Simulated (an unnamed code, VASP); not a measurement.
**Cross-check of BN between VASP and the unnamed code**

Wanted: the spread between two codes on one cell, functional and k mesh. The structure shown is the end of the unnamed-code relaxation below.

Calculated with the unnamed code; plane waves, with VASP 6.6.1 beside it; PBE.

### Step 1. The structure

The structure is orthorhombic, space group Imm2 (No. 44). Conventional cell: a = 2.563 Å, b = 2.614 Å, c = 3.609 Å, α = 90.00°, β = 90.00°, γ = 90.00°. Nearest to B lie 4 N at 1.57 to 1.59 Å. Nearest to N lie 4 B at 1.57 to 1.59 Å. Farther neighbours and most contacts between anions are not listed.

### Step 2. The unnamed code: relaxation, PBE

The unnamed code runs on its PAW soft_1 files.

This run makes the geometry at which the two programs are then compared.

Input file input.yaml:

```yaml
crystal:
  lattice:
    - [0.0180922476, 1.8301914373, 1.8081424244]
    - [1.8301914373, 0.0180922476, 1.8081424244]
    - [1.848283685, 1.848283685, 1.0e-10]
  atoms:
    - { symbol: B, position: [5.45057e-05, 5.45057e-05, -5.45057e-05] }
    - { symbol: "N", position: [0.2499454943, 0.2499454943, 0.2500545057] }
  conventional_axes: [[0, 0, 1], [1, -1, 0], [1, 1, -1]]
kpoints:
  mp_grid: { grid: [12, 12, 12] }
hamiltonian:
  xc: pbe
  pseudopotentials: { kind: paw, paw: { folder: soft_1 } }
scf:
  occupations: { method: fixed }
output:
  forces: true
  stress: true
  eigenvalues: true
relax:
  adjacent_minimum: "off"
  f_tol: 0.001
  max_steps: 60
  cell: { stress_tol: 0.01, fix: [a, angles] }
```

Command:

```console
dft run input.yaml --threads 4 --pin off --max-ram 10240MiB --backend cpu --events-out ev --progress --plain --runs-dir out
```

Numbers of over 12 decimals in the logs are rounded to 6 here.

The program printed:

```text
Engine: dft, x86_64-unknown-linux-gnu
Pseudopotentials: kind: paw
Pseudopotential: B, paw, valence charge 3, recommended cutoff 420 eV (normal), soft_1/B.paw
Pseudopotential: N, paw, valence charge 5, recommended cutoff 420 eV (normal), soft_1/N.paw
Functional definition: PBE
  parameter kappa = 0.804
  parameter beta = 0.066725
  exchange = pbe_x(kappa = kappa, mu = beta*pi^2/3)
  correlation = pbe_c(beta = beta)
Crystal: 2 atoms, lattice volume = 12.112 Å³
Basis set: ecut = 420 eV, 259 PW (Γ), exchange–correlation on 36×36×36 points (8 copies of the dense FFT grid, shifted against one another)
Bands: 8, of which v1, the nominal top of the filled ones, is band 4 counted from 1 (3 counted from 0)
Symmetry: 4 space group operations
Space group: Imm2 (ITA 44), of the structure as read, at distance tolerance 2.3e-5 Å
k-points: 280 of 1728 (time reversal used)
Non-local potential: B, projectors of the file, l = 0: 2, l = 1: 2, l = 2: 1
Non-local potential: N, projectors of the file, l = 0: 2, l = 1: 2, l = 2: 1
PAW form: soft (Blöchl's): semilocal exchange-correlation on the pseudo side does not see the compensation charge
PAW one-centre angular grid: B, 110 points (default); XC on 64 Gauss nodes
PAW one-centre angular grid: N, 110 points (default); XC on 64 Gauss nodes
Initial density: superposition of atomic densities (chi_scale 0.1, normalization cell, long waves kept (reshape's long-wave potential 0.00 eV rms))
Initial wavefunctions: pseudopotential atomic-orbital guess
Functional: x = pbe(κ = 0.804, μ = 0.219515), c = pbe(β = 0.066725)
SCF iter   1: F=—  HF=-542.884260 eV  |F-HF|=—  |Δ(HF+E_count)|=         —  Δρ=1.40e-1  dr2=1.95e0  ethr=3.10e-3  ⟨swp⟩=3.9  Hψ=12647  notcnv=0  defer=489
preconditioner: auto → none  [insulator: Δε(μ)=5.453 eV  Ē_g=19.954 eV  n_scr=0 (ndim 8)  ℏωp=30.2 eV  f_vac=0.000  ε∞_Penn≈3.3]
SCF iter   2: F=—  HF=-542.322406 eV  |F-HF|=—  |Δ(HF+E_count)|=   5.62e-1  Δρ=6.35e-2  dr2=2.68e-1  ethr=3.10e-3  ⟨swp⟩=2.0  Hψ=6594  notcnv=0  defer=70
SCF iter   3: F=—  HF=-542.270646 eV  |F-HF|=—  |Δ(HF+E_count)|=   5.18e-2  Δρ=2.31e-2  dr2=3.87e-2  ethr=3.10e-3  ⟨swp⟩=3.0  Hψ=3690  notcnv=0  defer=484
SCF iter   4: F=—  HF=-542.267439 eV  |F-HF|=—  |Δ(HF+E_count)|=   3.21e-3  Δρ=2.90e-3  dr2=3.69e-4  ethr=4.84e-4  ⟨swp⟩=3.0  Hψ=3921  notcnv=0  defer=559
SCF iter   5: F=—  HF=-542.267575 eV  |F-HF|=—  |Δ(HF+E_count)|=   1.37e-4  Δρ=2.89e-4  dr2=4.90e-6  ethr=4.61e-6  ⟨swp⟩=3.0  Hψ=3787  notcnv=0  defer=560
SCF iter   6: F=—  HF=-542.267577 eV  |F-HF|=—  |Δ(HF+E_count)|=   1.37e-6  Δρ=1.98e-5  dr2=1.23e-8  ethr=1.25e-9  ⟨swp⟩=4.8  Hψ=13827  notcnv=0
SCF iter   7: F=-542.267577 eV  HF=-542.267577 eV  |F-HF|=1.79e-10  |Δ(HF+E_count)|=   2.48e-8  Δρ=2.05e-6  dr2=4.29e-10  ethr=1.53e-10  ⟨swp⟩=1.2  Hψ=6771  notcnv=0
SCF 1 converged in 7 iterations: F = -542.267577 eV  dr2 = 4.29e-10
  greatest PAW one-centre occupation: 0.787 electrons in one spin orbital (limit 2), on the N atom at site 1 (counted from 0), in its partial waves of l = 0
relax step   1: F+E_penalty+E_count = -542.26757677 eV  Δ(F+E_penalty+E_count) = +0.000e0 eV  max|allowed force component| = 7.364e-4 eV/Å  Δτ_max = 0.0000 Å  P = -6.219 GPa  Ω = 12.112 Å³  fix = [a, alpha, beta, gamma]  reactions: a -16.752 GPa  (7 SCF iters, dr2 threshold 1.00e-7 eV, accepted)
[...]
relax step   2: F+E_penalty+E_count = -542.26775779 eV  Δ(F+E_penalty+E_count) = -1.810e-4 eV  max|allowed force component| = 6.026e-3 eV/Å  Δτ_max = 0.0001 Å  P = -5.712 GPa  Ω = 12.095 Å³  energy of the carried Pulay correction = +6.611e-5 eV  fix = [a, alpha, beta, gamma]  reactions: a -16.483 GPa  (4 SCF iters, dr2 threshold 2.00e-7 eV, accepted)
[...]
relax step   3: F+E_penalty+E_count = -542.26779735 eV  Δ(F+E_penalty+E_count) = -3.956e-5 eV  max|allowed force component| = 5.046e-4 eV/Å  Δτ_max = 0.0002 Å  P = -5.478 GPa  Ω = 12.087 Å³  energy of the carried Pulay correction = +9.608e-5 eV  fix = [a, alpha, beta, gamma]  reactions: a -16.444 GPa  (3 SCF iters, dr2 threshold 2.00e-7 eV, accepted)
[...]
relax step   4: F+E_penalty+E_count = -542.26771739 eV  Δ(F+E_penalty+E_count) = +7.996e-5 eV  max|allowed force component| = 4.731e-4 eV/Å  Δτ_max = 0.0000 Å  P = -5.492 GPa  Ω = 12.087 Å³  fix = [a, alpha, beta, gamma]  reactions: a -16.453 GPa  stress off target by 2.30e-2 GPa on what of the cell is left free  SCF on the basis re-selected at this cell (its energy is not comparable with the rows above)  (5 SCF iters)
[...]
relax step   5: F+E_penalty+E_count = -542.26771852 eV  Δ(F+E_penalty+E_count) = -1.125e-6 eV  max|allowed force component| = 1.974e-4 eV/Å  Δτ_max = 0.0000 Å  P = -5.483 GPa  Ω = 12.086 Å³  energy of the carried Pulay correction = +1.094e-6 eV  fix = [a, alpha, beta, gamma]  reactions: a -16.448 GPa  (2 SCF iters, dr2 threshold 1.32e-9 eV, accepted)
[...]
relax step   6: F+E_penalty+E_count = -542.26771852 eV  Δ(F+E_penalty+E_count) = -6.298e-11 eV  max|allowed force component| = 1.955e-4 eV/Å  Δτ_max = 0.0000 Å  P = -5.484 GPa  Ω = 12.086 Å³  fix = [a, alpha, beta, gamma]  reactions: a -16.448 GPa  stress off target by 1.75e-3 GPa on what of the cell is left free  SCF on the basis re-selected at this cell (its energy is not comparable with the rows above)  (4 SCF iters)
basis re-selected at this cell: Δ(F+E_penalty+E_count) = -6.298e-11 eV, ΔP = -0.000 GPa vs the last step (what re-selecting the basis moved, of the pressure what is left beyond the Pulay correction that the steps carried, after the strain that the cell walked since its last selection, with what the two solves' SCF thresholds leave and, on support functions, any second-order correction that the steps lacked; it is no  [...]
SCF converged after 4 iterations
Free energy (F): -542.267719 eV
Harris-Foulkes:  -542.267719 eV  (|F-HF|=2.27e-13)
Internal energy: -542.267719 eV  (E = F + TS)
E sigma→0 (E₀):  -542.267719 eV
Fermi energy:    10.888139 eV
--- Per-component energies (eV) ---
  E_band       = 24.348910
  E_kinetic    = 182.291737
  E_local      = -161.252461  (includes V_loc(G=0)·N_el)
  E_nonlocal   = 42.091964
  E_hartree    = 49.643565
  E_xc         = -92.888069
  E_vxc        = -114.843547  (∫ρ·V_xc dr)
  E_paw        = -206.532619  (= ΣΔE_a)
  E_vpaw       = -23.226873  (= ΣTr[D̂ρ^β])
  E_aug_tail   = 0.000956  (compensation charges beyond the density's cutoff)
  E_ewald      = -355.622791
  E_smearing   = -0.000000  (= −TS)
  E_closure    = -0.000000  (closes the sum)
  Σ components = -542.267719   (vs F -542.267719, Δ=0.00e0)
--- Forces (eV/Å), atoms counted from 1 ---
  atom   1  B      0.00000000     0.00000000    -0.00019547
  atom   2  N     -0.00000000    -0.00000000     0.00019547
  max |Σ_I F_I| component: 5.32e-9 eV/Å
--- Stress (GPa, compression-positive) ---
       -8.225095      -8.223346      -0.000000
       -8.223346      -8.225095      -0.000000
       -0.000000      -0.000000      -0.000344
  P = ⅓ Tr σ = -5.4835 GPa (-54.835 kbar)
--- Band table (eV; the first three rows and the last of 280) ---
  k-point 0: bands = ["-9.1714", "10.7243", "10.7930", "10.8881", "19.3018", "19.3449", "19.8084", "20.8626"]
  k-point 1: bands = ["-9.0078", "9.8514", "10.6172", "10.6773", "19.4958", "19.7627", "20.0610", "21.3118"]
  k-point 2: bands = ["-8.5235", "7.7647", "10.1861", "10.2805", "19.9459", "20.3564", "20.6448", "22.5743"]
  k-point 279: bands = ["-3.6238", "2.1722", "5.7121", "6.0644", "15.0623", "19.7208", "28.3766", "28.4185"]
--- Relaxed structure (4 steps of the walk, 4 accepted, 2 SCFs on fresh bases) ---
  F+E_penalty+E_count = -542.26771852 eV   max|allowed force component| = 1.955e-4 eV/Å   (the final SCF, on the basis selected at the relaxed cell)
  cell:  # Å, volume = 12.0864 Å³
    - [0.018074, 1.830209, 1.804291]
    - [1.830209, 0.018074, 1.804291]
    - [1.848283685, 1.848283685, 1.0111013532964675e-10]
  atoms:
    - { symbol: B, position: [7.283146161760892e-5, 7.283146161760892e-5, -7.28314616176089e-5] }
    - { symbol: N, position: [0.249927, 0.249927, 0.250073] }
```

The job ended after 16 s (4 threads of Intel Xeon at 2.50GHz (Skylake/Cascade Lake), shared host; peak memory 0.36 GiB).

The column dr2 measures how far the density is from self-consistency, as an energy; F and HF (Harris–Foulkes) agree once it is small.

### Step 3. VASP: single point, PBE, pair 1

The same cell, functional and mesh now go to VASP, with its own data sets.

Lines of VASP's logs that name or quote its potential files are left out.

Input file INCAR:

```
SYSTEM = BN
PREC = Accurate
ENCUT = 600
EDIFF = 1E-06
NELM = 120
ISMEAR = 0
SIGMA = 0.01
LREAL = .FALSE.
ALGO = Normal
GGA = PE
NBANDS = 10
LORBIT = 11
LWAVE = .FALSE.
LCHARG = .FALSE.
ISIF = 2
LASPH = .TRUE.
GGA_COMPAT = .FALSE.
EFERMI = MIDGAP
KPAR = 2
```

Input file POSCAR:

```
BN
1.0
    0.0180743571      1.8302093278      1.8042909943
    1.8302093278      0.0180743571      1.8042909943
    1.8482836850      1.8482836850      0.0000000001
B N
1 1
Direct
    0.0000728315      0.0000728315      0.9999271685
    0.2499271685      0.2499271685      0.2500728315
```

Input file KPOINTS:

```
Automatic mesh
0
Gamma
12 12 12
0 0 0
```

Potentials, in the order of the species: B and N (PBE family, release 64).

Command:

```console
mpirun -np 2 vasp_std
```

The program printed:

```text
[banner, memory and clock lines left out]
running    2 mpi-ranks, on    1 nodes
 distrk:  each k-point on    1 cores,    2 groups
 distr:  one band on    1 cores,    1 groups

 POSCAR found type information on POSCAR B N
 POSCAR found :  2 types and       2 ions
 LDA part: xc-table for (Slater+PW92), standard interpolation
 POSCAR, INCAR and KPOINTS ok, starting setup
 FFT: planning ... GRIDC
 FFT: planning ... GRID_SOFT
 FFT: planning ... GRID
 WAVECAR not read
 entering main loop
       N       E                     dE             d eps       ncg     rms          rms(c)
DAV:   1     0.149854107263E+02    0.14985E+02   -0.53944E+03  5688   0.886E+02
DAV:   2    -0.177333268952E+02   -0.32719E+02   -0.31638E+02  6816   0.196E+02
DAV:   3    -0.183742020531E+02   -0.64088E+00   -0.63962E+00  6650   0.240E+01
DAV:   4    -0.183751933650E+02   -0.99131E-03   -0.99127E-03  6190   0.993E-01
DAV:   5    -0.183751943932E+02   -0.10283E-05   -0.10283E-05  6452   0.332E-02    0.656E+00
DAV:   6    -0.175217013095E+02    0.85349E+00   -0.30899E+00  7224   0.114E+01    0.317E+00
DAV:   7    -0.174561837786E+02    0.65518E-01   -0.86383E-02  6168   0.267E+00    0.187E+00
DAV:   8    -0.174424871711E+02    0.13697E-01   -0.36679E-02  6436   0.150E+00    0.183E-01
DAV:   9    -0.174426842852E+02   -0.19711E-03   -0.84659E-04  6078   0.271E-01    0.766E-02
DAV:  10    -0.174427654762E+02   -0.81191E-04   -0.11902E-04  6172   0.106E-01    0.149E-02
DAV:  11    -0.174427706839E+02   -0.52077E-05   -0.90323E-06  6622   0.265E-02    0.933E-03
DAV:  12    -0.174427707472E+02   -0.63319E-07   -0.15862E-06  3700   0.983E-03
   1 F= -.17442771E+02 E0= -.17442771E+02  d E =0.000000E+00
```

OUTCAR, selected parts (step 3):

```text
ion  position               nearest neighbor table
   1  0.000  0.000  1.000-   2 1.57   2 1.57   2 1.59   2 1.59
   2  0.250  0.250  0.250-   1 1.57   1 1.57   1 1.59   1 1.59

  LATTYP: Found a body centered orthorhombic cell.
 ALAT       =     2.5627458524
 B/A-ratio  =     1.0199481357
 C/A-ratio  =     1.4080920217

 Subroutine GETGRP returns: Found  4 space group operations
 (whereof  4 operations were pure point group operations)

The static configuration has the point symmetry C_2v.

 Found    280 irreducible k-points:

   k-points           NKPTS =    280   k-points in BZ     NKDIM =    280   number of bands    NBANDS=     10

   dimension x,y,z NGX =    24 NGY =   24 NGZ =   24
   dimension x,y,z NGXF=    48 NGYF=   48 NGZF=   48

   ENCUT  =  600.0 eV  44.10 Ry    6.64 a.u.   5.13  5.13  5.22*2*pi/ulx,y,z

   NELECT =       8.0000    total number of electrons

 k-points in reciprocal lattice and weights: Automatic mesh
   0.00000000  0.00000000  0.00000000       0.001
   0.08333333  0.00000000 -0.00000000       0.002
   0.16666667  0.00000000  0.00000000       0.002
   0.25000000  0.00000000  0.00000000       0.002
   0.33333333  0.00000000  0.00000000       0.002
   0.41666667  0.00000000 -0.00000000       0.002
   0.50000000  0.00000000  0.00000000       0.001
   0.08333333  0.08333333  0.00000000       0.001
   0.16666667  0.08333333 -0.00000000       0.002
[...]
0.25000000  0.25000000  0.50000000       0.001
  -0.25000000  0.25000000  0.50000000       0.001

 average (electrostatic) potential at core
       1 -24.7936       2 -60.6586

 E-fermi :   9.2907

 k-point     1 :       0.0000    0.0000    0.0000
  band No.  band energies     occupation
      1     -12.8503      2.00000
      2       7.0431      2.00000
      3       7.1116      2.00000
      4       7.2069      2.00000
      5      15.6157      0.00000
      6      15.6606      0.00000
      7      16.1220      0.00000
      8      17.2065      0.00000
      9      31.4444      0.00000
    ...

 k-point     2 :       0.0833    0.0000   -0.0000
  band No.  band energies     occupation
      1     -12.6820      2.00000
      2       6.2648      2.00000
      3       6.8564      2.00000
      4       6.9988      2.00000
      5      15.7991      0.00000
      6      15.8922      0.00000
      7      16.3202      0.00000
      8      17.8639      0.00000
      9      31.2707      0.00000
    ...

 k-point     3 :       0.1667    0.0000    0.0000
  band No.  band energies     occupation
      1     -12.1835      2.00000
      2       4.2283      2.00000
      3       6.4044      2.00000
      4       6.5570      2.00000
      5      16.0390      0.00000
      6      16.5273      0.00000
      7      16.8981      0.00000
      8      19.2304      0.00000
      9      30.4907      0.00000
    ...

  Total       -0.6132647     -0.6132647      0.0074554     -0.6260224     -0.0000000     -0.0000000
  in kB      -81.2948038    -81.2948038      0.9882982    -82.9859825     -0.0000000     -0.0000000
  external PRESSURE =     -53.8671032 kB  Pullay stress =       0.0000000 kB

  energy-cutoff  :      600.00
  volume of cell :       12.09
      direct lattice vectors                 reciprocal lattice vectors
     0.018074357  1.830209328  1.804290994    -0.275917638  0.275917638  0.277117162
     1.830209328  0.018074357  1.804290994     0.275917638 -0.275917638  0.277117162
     1.848283685  1.848283685  0.000000000     0.270521243  0.270521243 -0.277117162

 POSITION                                       TOTAL-FORCE (eV/Angst)
 -----------------------------------------------------------------------------------
      1.84828      1.84828      0.00026        -0.000000     -0.000000      0.004892
      0.92414      0.92414      0.90188         0.000000      0.000000     -0.004892
 -----------------------------------------------------------------------------------
    total drift:                                0.000000      0.000000     -0.000036

  FREE ENERGIE OF THE ION-ELECTRON SYSTEM (eV)
  ---------------------------------------------------
  free  energy   TOTEN  =       -17.4427707472 eV

  energy  without entropy=      -17.4427707472  energy(sigma->0) =      -17.44277075

 total charge
# of ion       s       p       d       tot
------------------------------------------
    1        0.670   1.329   0.000   1.999
    2        1.208   2.732   0.000   3.941
--------------------------------------------------
tot          1.878   4.062   0.000   5.940

[... 3 further parts left out ...]
```

The run ends at a pressure of -5.39 GPa, with forces up to 0.0049 eV/Å.

### Step 4. Comparison

Known differences besides the potentials themselves: fixed occupations in the unnamed code, narrow Gaussian smearing in VASP; the cutoff is 420 eV in the unnamed code and 600 eV in VASP; the unnamed code's pressure holds a Pulay correction, VASP's none. Total energies have different zeros and are not compared.

Compared:

```csv
quantity,unnamed code,VASP,difference
pressure (GPa),-5.48,-5.39,-0.10
gap on the k mesh (eV),4.174,4.168,+0.007
```

The largest component of a force difference here is 5 meV/Å. A gap on the mesh is an upper bound, since the band edges may lie between its points.

### Step 5. The unnamed code: relaxation, PBE

This run makes the geometry at which the two programs are then compared. The cell compared in this pair holds 11.81 Å³, against 12.09 Å³ for the pair before.

The structure compared here is the end of the unnamed-code relaxation.

input.yaml, the sections that differ from step 2:

```yaml
crystal:
  lattice:
    - [-0.0090602141, 1.8029826143, 1.8120428284]
    - [1.8029826143, -0.0090602141, 1.8120428284]
    - [1.7939224001, 1.7939224001, 0.0]
  atoms:
    - { symbol: B, position: [0.0, 0.0, 0.0] }
    - { symbol: "N", position: [0.25, 0.25, 0.25] }
  conventional_axes: [[0, 0, 1], [1, -1, 0], [1, 1, -1]]
# kpoints, hamiltonian, scf, output, relax: as in step 2
```

Command:

```console
dft run input.yaml --threads 4 --pin off --max-ram 10240MiB --backend cpu --events-out ev --progress --plain --runs-dir out
```

The program printed:

```text
[...]
Crystal: 2 atoms, lattice volume = 11.781 Å³
Basis set: ecut = 420 eV, 259 PW (Γ), exchange–correlation on 36×36×36 points (8 copies of the dense FFT grid, shifted against one another)
Bands: 8, of which v1, the nominal top of the filled ones, is band 4 counted from 1 (3 counted from 0)
Symmetry: 4 space group operations
[...]
k-points: 280 of 1728 (time reversal used)
[...]
P = ⅓ Tr σ = 3.0218 GPa (30.218 kbar)
--- Band table (eV; the first three rows and the last of 280) ---
[...]
--- Relaxed structure (5 steps of the walk, 5 accepted, 2 SCFs on fresh bases) ---
[...]
cell:  # Å, volume = 11.8053 Å³
    - [-0.00899585, 1.802918, 1.815962]
    - [1.802918, -0.00899585, 1.815962]
    - [1.7939224001, 1.7939224001, -4.9500072048132005e-11]
  atoms:
[...]
- { symbol: N, position: [0.250092, 0.250092, 0.249908] }
[key lines of the parts left out:]
SCF converged after 4 iterations
Free energy (F): -542.276812 eV
Fermi energy:    11.227947 eV
```

Elapsed: 17 s, on 4 threads of Intel Xeon at 2.50GHz (Skylake/Cascade Lake), shared host; peak memory 0.36 GiB.

### Step 6. VASP: single point, PBE, pair 2

The same cell, functional and mesh now go to VASP, with its own data sets.

INCAR is that of step 3.

Input file POSCAR:

```
BN
1.0
   -0.0089958457      1.8029182459      1.8159616808
    1.8029182459     -0.0089958457      1.8159616808
    1.7939224001      1.7939224001      0.0000000000
B N
1 1
Direct
    0.9999082122      0.9999082122      0.0000917878
    0.2500917878      0.2500917878      0.2499082122
```

KPOINTS is that of step 3.

Command:

```console
mpirun -np 2 vasp_std
```

The program printed:

```text
[... set-up lines as in an earlier step ...]
 entering main loop
       N       E                     dE             d eps       ncg     rms          rms(c)
DAV:   1     0.143918881083E+02    0.14392E+02   -0.54788E+03  5680   0.891E+02
DAV:   2    -0.177910282288E+02   -0.32183E+02   -0.31268E+02  6700   0.198E+02
DAV:   3    -0.184167728747E+02   -0.62574E+00   -0.62460E+00  6654   0.238E+01
DAV:   4    -0.184177058435E+02   -0.93297E-03   -0.93293E-03  6196   0.976E-01
[...]
DAV:  10    -0.174508597871E+02   -0.77769E-04   -0.11396E-04  6172   0.103E-01    0.151E-02
DAV:  11    -0.174508647728E+02   -0.49857E-05   -0.85462E-06  6624   0.259E-02    0.930E-03
DAV:  12    -0.174508648098E+02   -0.36987E-07   -0.15296E-06  3698   0.969E-03
   1 F= -.17450865E+02 E0= -.17450865E+02  d E =0.000000E+00
```

[end of part 1 of 2]

[Lines on the potential files, build, host, timing and source positions are cut from VASP's logs without a mark.]

[Logs are printed without paths, hosts, clocks, repeated set-up lines and the standing remarks that a program may print on its own settings, such as how far it seeks lower states.]

[Hosts, paths, dates, database ids (printed as entryN), source tags and the programs' standing remarks are cut or masked in the printed files.]

[VASP runs that did not converge can be left out without a line of their own.]
